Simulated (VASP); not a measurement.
# HfB2W with r2SCAN: from relaxation to properties, part 2 of 2

Aim: relax HfB2W, then compute properties on the relaxed cell. The cell is invented: it takes the structure of COD entry 1511179, HfB (space group 225 there), with some of its atoms replaced by other elements, volume scaled by an estimate. It may not be a known or stable phase.

VASP 6.6.1, plane waves and PAW; the level of theory is named at each step.

So far. Step 6 (Total and projected DOS (r2SCAN)): The finer mesh and the other smearing move the Fermi level by +0.06 eV from the 8×8×6 run, one measure of the sampling error in the zero of the bands above. Of the states within 0.3 eV of the Fermi level, the largest shares in the PAW spheres are W d 32 %, Hf d 21 % and B p 17 %. The rest lies in smaller channels or between the spheres. The relaxed cell has a = 3.251, c = 4.573 Å (conventional setting).

### 8. Optical spectrum (r2SCAN)

LOPTICS sums transitions from filled to empty bands. The mesh is finer than in the run before. NBANDS is raised for it.

INCAR

```
SYSTEM = HfB2W
PREC = Accurate
ENCUT = 420
EDIFF = 1E-06
NELM = 100
ISMEAR = -1
SIGMA = 0.05
LREAL = .FALSE.
ALGO = Normal
METAGGA = R2SCAN
LASPH = .TRUE.
NBANDS = 43
LORBIT = 11
LWAVE = .FALSE.
LCHARG = .FALSE.
KPAR = 2
LOPTICS = .TRUE.
NEDOS = 1500
CSHIFT = 0.1
```

POSCAR

```
HfB2W
1.0
    3.2514576010      0.0000000000      0.0000000000
    0.0000000000      3.2514576010      0.0000000000
    0.0000000000      0.0000000000      4.5725127342
W Hf B
1 1 2
Direct
    0.0000000000      0.0000000000      0.5000000000
    0.5000000000      0.5000000000      0.0000000000
    0.5000000000      0.5000000000      0.5000000000
    0.0000000000      0.0000000000      0.0000000000
```

KPOINTS

```
Automatic mesh
0
Gamma
12 12 9
0 0 0
```

Potentials, in the order of the species: W, Hf_pv and B (PBE family, release 64).

The run is started by

```console
$ mpirun -np 2 vasp_std
```

Run time: 8.4 min. Hardware: 2 MPI ranks of AMD EPYC 7R43, shared host; peak memory 0.85 GiB.

These are independent-particle spectra without excitons or local fields, and fine structure depends on the mesh and on CSHIFT. The intraband (Drude) part is not in this spectrum.

This step gave:

```yaml
scf_cycles: 14
bands: 43
irreducible_k_points: 140
free_energy_toten: -113.0977 eV
energy_at_zero_smearing: -113.0948 eV
fermi_energy: 6.600 eV
pressure: 0.02795 GPa
```

The imaginary dielectric function has structure finer than the step of the table below, so its rows give means over 1 eV, whole bins alone (the curve runs from 0 to 25.0 eV). Peaks (eV: height): xx 0.2: 56.0, 1.1: 45.9, 3.2: 17.3; zz 1.0: 27.5, 1.5: 28.1, 8.2: 10.3.

Imaginary dielectric function against photon energy; means over each step:

| photon energy (eV) | xx | zz |
| --- | --- | --- |
| 1 | 31.1 | 24.5 |
| 2 | 18.2 | 24.5 |
| 3 | 13.7 | 15.7 |
| 4 | 14.7 | 13.6 |
| 5 | 13.2 | 11.3 |
| 6 | 10.8 | 9.03 |
| 7 | 7.41 | 6.56 |
| 8 | 7.45 | 8.95 |
| 9 | 5.62 | 6.66 |
| 10 | 3.56 | 3.24 |
| 11 | 2.93 | 3.22 |
| 12 | 3.23 | 3.48 |
| 13 | 3.37 | 3.24 |
| 14 | 2.48 | 2.40 |
| 15 | 1.92 | 1.82 |
| 16 | 1.24 | 1.22 |
| 17 | 0.973 | 0.964 |
| 18 | 0.978 | 0.924 |
| 19 | 0.853 | 0.820 |
| 20 | 0.657 | 0.570 |
| 21 | 0.547 | 0.601 |
| 22 | 0.491 | 0.560 |
| 23 | 0.496 | 0.561 |
| 24 | 0.477 | 0.423 |

Real dielectric function against photon energy:

| photon energy (eV) | xx | zz |
| --- | --- | --- |
| 0.0 | 120 | 70.5 |
| 0.5 | 29.1 | 37.4 |
| 1.0 | 32.0 | 23.1 |
| 1.5 | 2.65 | 18.8 |
| 2.0 | 11.8 | 11.2 |
| 2.5 | 3.32 | 2.93 |
| 3.0 | 11.0 | 5.18 |
| 3.5 | 5.47 | 4.10 |
| 4.0 | 7.38 | 2.77 |
| 4.5 | 2.57 | 1.39 |
| 5.0 | -0.128 | 1.13 |
| 5.5 | 0.210 | 0.226 |
| 6.0 | -1.06 | -1.67 |
| 6.5 | -3.04 | -1.05 |
| 7.0 | -1.33 | 0.925 |
| 7.5 | -1.11 | 1.03 |
| 8.0 | -1.25 | 0.996 |
| 8.5 | -2.54 | -2.39 |
| 9.0 | -3.18 | -4.55 |
| 9.5 | -2.73 | -3.37 |
| 10.0 | -2.51 | -2.77 |
| 10.5 | -1.66 | -1.25 |
| 11.0 | -1.35 | -1.06 |
| 11.5 | -0.675 | -1.03 |
| 12.0 | -0.802 | -0.998 |
| 12.5 | -0.747 | -1.10 |
| 13.0 | -1.33 | -2.01 |
| 13.5 | -1.76 | -1.63 |
| 14.0 | -1.58 | -1.72 |
| 14.5 | -1.63 | -1.60 |
| 15.0 | -1.60 | -1.68 |
| 15.5 | -1.59 | -1.47 |
| 16.0 | -1.31 | -1.41 |
| 16.5 | -1.07 | -1.02 |
| 17.0 | -0.779 | -0.888 |
| 17.5 | -0.652 | -0.718 |
| 18.0 | -0.639 | -0.520 |
| 18.5 | -0.584 | -0.562 |
| 19.0 | -0.475 | -0.623 |
| 19.5 | -0.512 | -0.472 |
| 20.0 | -0.397 | -0.347 |
| 20.5 | -0.321 | -0.152 |
| 21.0 | -0.220 | -0.130 |
| 21.5 | -0.146 | -0.0990 |
| 22.0 | -0.0590 | -0.0217 |
| 22.5 | 0.0189 | 0.0134 |
| 23.0 | 0.0501 | -0.0417 |
| 23.5 | 0.0778 | -0.00702 |
| 24.0 | 0.0814 | -0.0174 |
| 24.5 | 0.101 | 0.104 |

### 9. Band structure (r2SCAN + SOC)

This step: r2SCAN, spin-orbit coupling; plane waves and PAW (W, Hf_pv, B); invented cell (VASP 6.6.1).

Levels along the symmetry lines show where the bands peak and cross; KPOINTS_OPT computes them in the converged potential. Spin-orbit coupling needs spinors and the noncollinear program, where each band holds one electron.

INCAR: that of step 8 with these lines changed.

```diff
@@ -11,3 +11,8 @@
 LASPH = .TRUE.
-NBANDS = 43
+LNONCOLLINEAR = .TRUE.
+MAGMOM = 0 0 0 0 0 0 0 0 0 0 0 0
+NBANDS = 34
+GGA_COMPAT = .FALSE.
+LSORBIT = .TRUE.
+LMAXMIX = 4
 LORBIT = 11
@@ -16,4 +21 @@
 KPAR = 2
-LOPTICS = .TRUE.
-NEDOS = 1500
-CSHIFT = 0.1
```

POSCAR is that of step 8.

KPOINTS

```
Automatic mesh
0
Gamma
7 7 5
0 0 0
```

KPOINTS_OPT

```
Line mode
16
Line-mode
Reciprocal
  0.00000000   0.00000000   0.00000000 GAMMA
  0.00000000   0.50000000   0.00000000 X

  0.00000000   0.50000000   0.00000000 X
  0.50000000   0.50000000   0.00000000 M

  0.50000000   0.50000000   0.00000000 M
  0.00000000   0.00000000   0.00000000 GAMMA

  0.00000000   0.00000000   0.00000000 GAMMA
  0.00000000   0.00000000   0.50000000 Z

  0.00000000   0.00000000   0.50000000 Z
  0.00000000   0.50000000   0.50000000 R

  0.00000000   0.50000000   0.50000000 R
  0.50000000   0.50000000   0.50000000 A

  0.50000000   0.50000000   0.50000000 A
  0.00000000   0.00000000   0.50000000 Z

  0.00000000   0.50000000   0.00000000 X
  0.00000000   0.50000000   0.50000000 R

  0.50000000   0.50000000   0.00000000 M
  0.50000000   0.50000000   0.50000000 A
```

The run is started by

```console
$ mpirun -np 2 vasp_ncl
```

It took 14 min on 2 MPI ranks; peak memory 0.55 GiB.

Numbers from this step:

```yaml
bands: 34
irreducible_k_points: 30
free_energy_toten: -113.9371 eV
energy_at_zero_smearing: -113.9344 eV
fermi_energy: 6.478 eV
pressure: -0.2341 GPa
```

On-site spin-orbit energy by atom:

| atom | on-site spin-orbit energy (eV) |
| --- | --- |
| W1 | -0.35 |
| Hf2 | -1.31 |
| B3 | 0.00 |
| B4 | 0.00 |

The electronic bands at the labelled points (eV, zero at the Fermi level; # counts the bands kept):

| point | #13 | #14 | #15 | #16 | #17 | #18 | #19 | #20 |
| --- | --- | --- | --- | --- | --- | --- | --- | --- |
| Γ | 0.31 | 0.31 | 0.59 | 0.59 | 0.77 | 0.77 | 1.21 | 1.21 |
| 0.53 of the way | -1.83 | -1.83 | -0.84 | -0.84 | 0.06 | 0.06 | 0.82 | 0.82 |
| X | -2.71 | -2.71 | -1.96 | -1.96 | 0.64 | 0.64 | 2.42 | 2.42 |
| 0.53 of the way | -1.35 | -1.35 | -0.80 | -0.80 | 0.63 | 0.63 | 2.16 | 2.16 |
| M | 0.84 | 0.84 | 0.95 | 0.95 | 1.40 | 1.40 | 1.61 | 1.61 |
| 0.53 of the way | -1.95 | -1.95 | -0.37 | -0.37 | 0.05 | 0.05 | 2.02 | 2.02 |
| Γ | 0.31 | 0.31 | 0.59 | 0.59 | 0.77 | 0.77 | 1.21 | 1.21 |
| 0.53 of the way | -0.62 | -0.62 | -0.13 | -0.13 | 0.28 | 0.28 | 0.50 | 0.50 |
| Z | -0.68 | -0.68 | -0.64 | -0.64 | -0.06 | -0.06 | 0.28 | 0.28 |
| 0.47 of the way | -2.07 | -2.07 | -1.83 | -1.83 | 0.69 | 0.69 | 1.93 | 1.93 |
| R | -2.88 | -2.88 | -2.64 | -2.64 | 2.32 | 2.32 | 2.59 | 2.59 |
| 0.47 of the way | -2.98 | -2.98 | -1.96 | -1.96 | 2.36 | 2.36 | 2.66 | 2.66 |
| A | -3.16 | -3.16 | -2.51 | -2.51 | 2.76 | 2.76 | 3.20 | 3.20 |
| 0.47 of the way | -2.93 | -2.93 | -2.03 | -2.03 | 2.07 | 2.07 | 2.30 | 2.30 |
| Z | -0.68 | -0.68 | -0.64 | -0.64 | -0.06 | -0.06 | 0.28 | 0.28 |
| jump to X | -2.71 | -2.71 | -1.96 | -1.96 | 0.64 | 0.64 | 2.42 | 2.42 |
| 0.47 of the way | -2.73 | -2.73 | -2.45 | -2.45 | 1.56 | 1.56 | 2.34 | 2.34 |
| R | -2.88 | -2.88 | -2.64 | -2.64 | 2.32 | 2.32 | 2.59 | 2.59 |
| jump to M | 0.84 | 0.84 | 0.95 | 0.95 | 1.40 | 1.40 | 1.61 | 1.61 |
| 0.47 of the way | -1.63 | -1.63 | -0.75 | -0.75 | 1.86 | 1.86 | 2.04 | 2.04 |
| A | -3.16 | -3.16 | -2.51 | -2.51 | 2.76 | 2.76 | 3.20 | 3.20 |

Of the projections kept (W, Hf, B), the largest for each band there; the rest of the weight can lie on other orbitals:

| point | #13 | #14 | #15 | #16 | #17 | #18 | #19 | #20 |
| --- | --- | --- | --- | --- | --- | --- | --- | --- |
| Γ | W 0.70 | W 0.70 | W 0.62 | W 0.62 | B 0.60 | B 0.60 | B 0.64 | B 0.64 |
| X | Hf 0.44 | Hf 0.44 | Hf 0.58 | Hf 0.58 | W 1.00 | W 1.00 | W 0.94 | W 0.94 |
| M | B 0.61 | B 0.61 | B 0.56 | B 0.56 | B 0.61 | B 0.61 | B 0.61 | B 0.61 |
| Γ | W 0.70 | W 0.70 | W 0.62 | W 0.62 | B 0.60 | B 0.60 | B 0.64 | B 0.64 |
| Z | W 0.74 | W 0.74 | Hf 1.00 | Hf 1.00 | B 0.45 | B 0.45 | B 0.46 | B 0.46 |
| R | Hf 0.42 | Hf 0.42 | Hf 0.58 | Hf 0.58 | W 0.92 | W 0.92 | W 0.76 | W 0.76 |

There is no gap at this level.

Of the bands kept, 6 cross the Fermi level on this path (spinor bands, one electron each).

### 10. What came out

```yaml
relaxed_volume: 12.09 Å³/atom
relaxed_conventional_cell_a_b_c: 3.251, 3.251, 4.573 Å
space_group_after_relaxing_within_0p02_a: P4/mmm (No. 123)
band_gap: none, a metal
dos_at_the_fermi_level: 0.761 states/eV/cell
largest_field_gradient_vzz: -161.85 V/Å² on W1
band_gap_r2scan_soc: none, a metal
```

What this shows: With r2SCAN, HfB2W relaxes to 12.09 Å³/atom in space group P4/mmm (held by the symmetry of the run) and comes out as a metal. Band structure (r2SCAN): Of the bands kept, 3 cross the Fermi level on this path. Band structure (r2SCAN + SOC): Of the bands kept, 6 cross the Fermi level on this path (spinor bands, one electron each). No search among competing phases was made. All values are for a static lattice at zero temperature.

[Lines on the potential files, build, host, timing and source positions are cut from VASP's logs without a mark.]

[Logs are printed without paths, hosts, clocks, repeated set-up lines and the standing remarks that a program may print on its own settings, such as how far it seeks lower states.]

[Hosts, paths, dates, database ids (printed as entryN), source tags and the programs' standing remarks are cut or masked in the printed files.]

[A measured line is paired with the nearest computed mode of its activity, which favours agreement.]

[In band tables of VASP the shares of atoms and orbitals are scaled to a sum of 1 inside the atoms' spheres.]
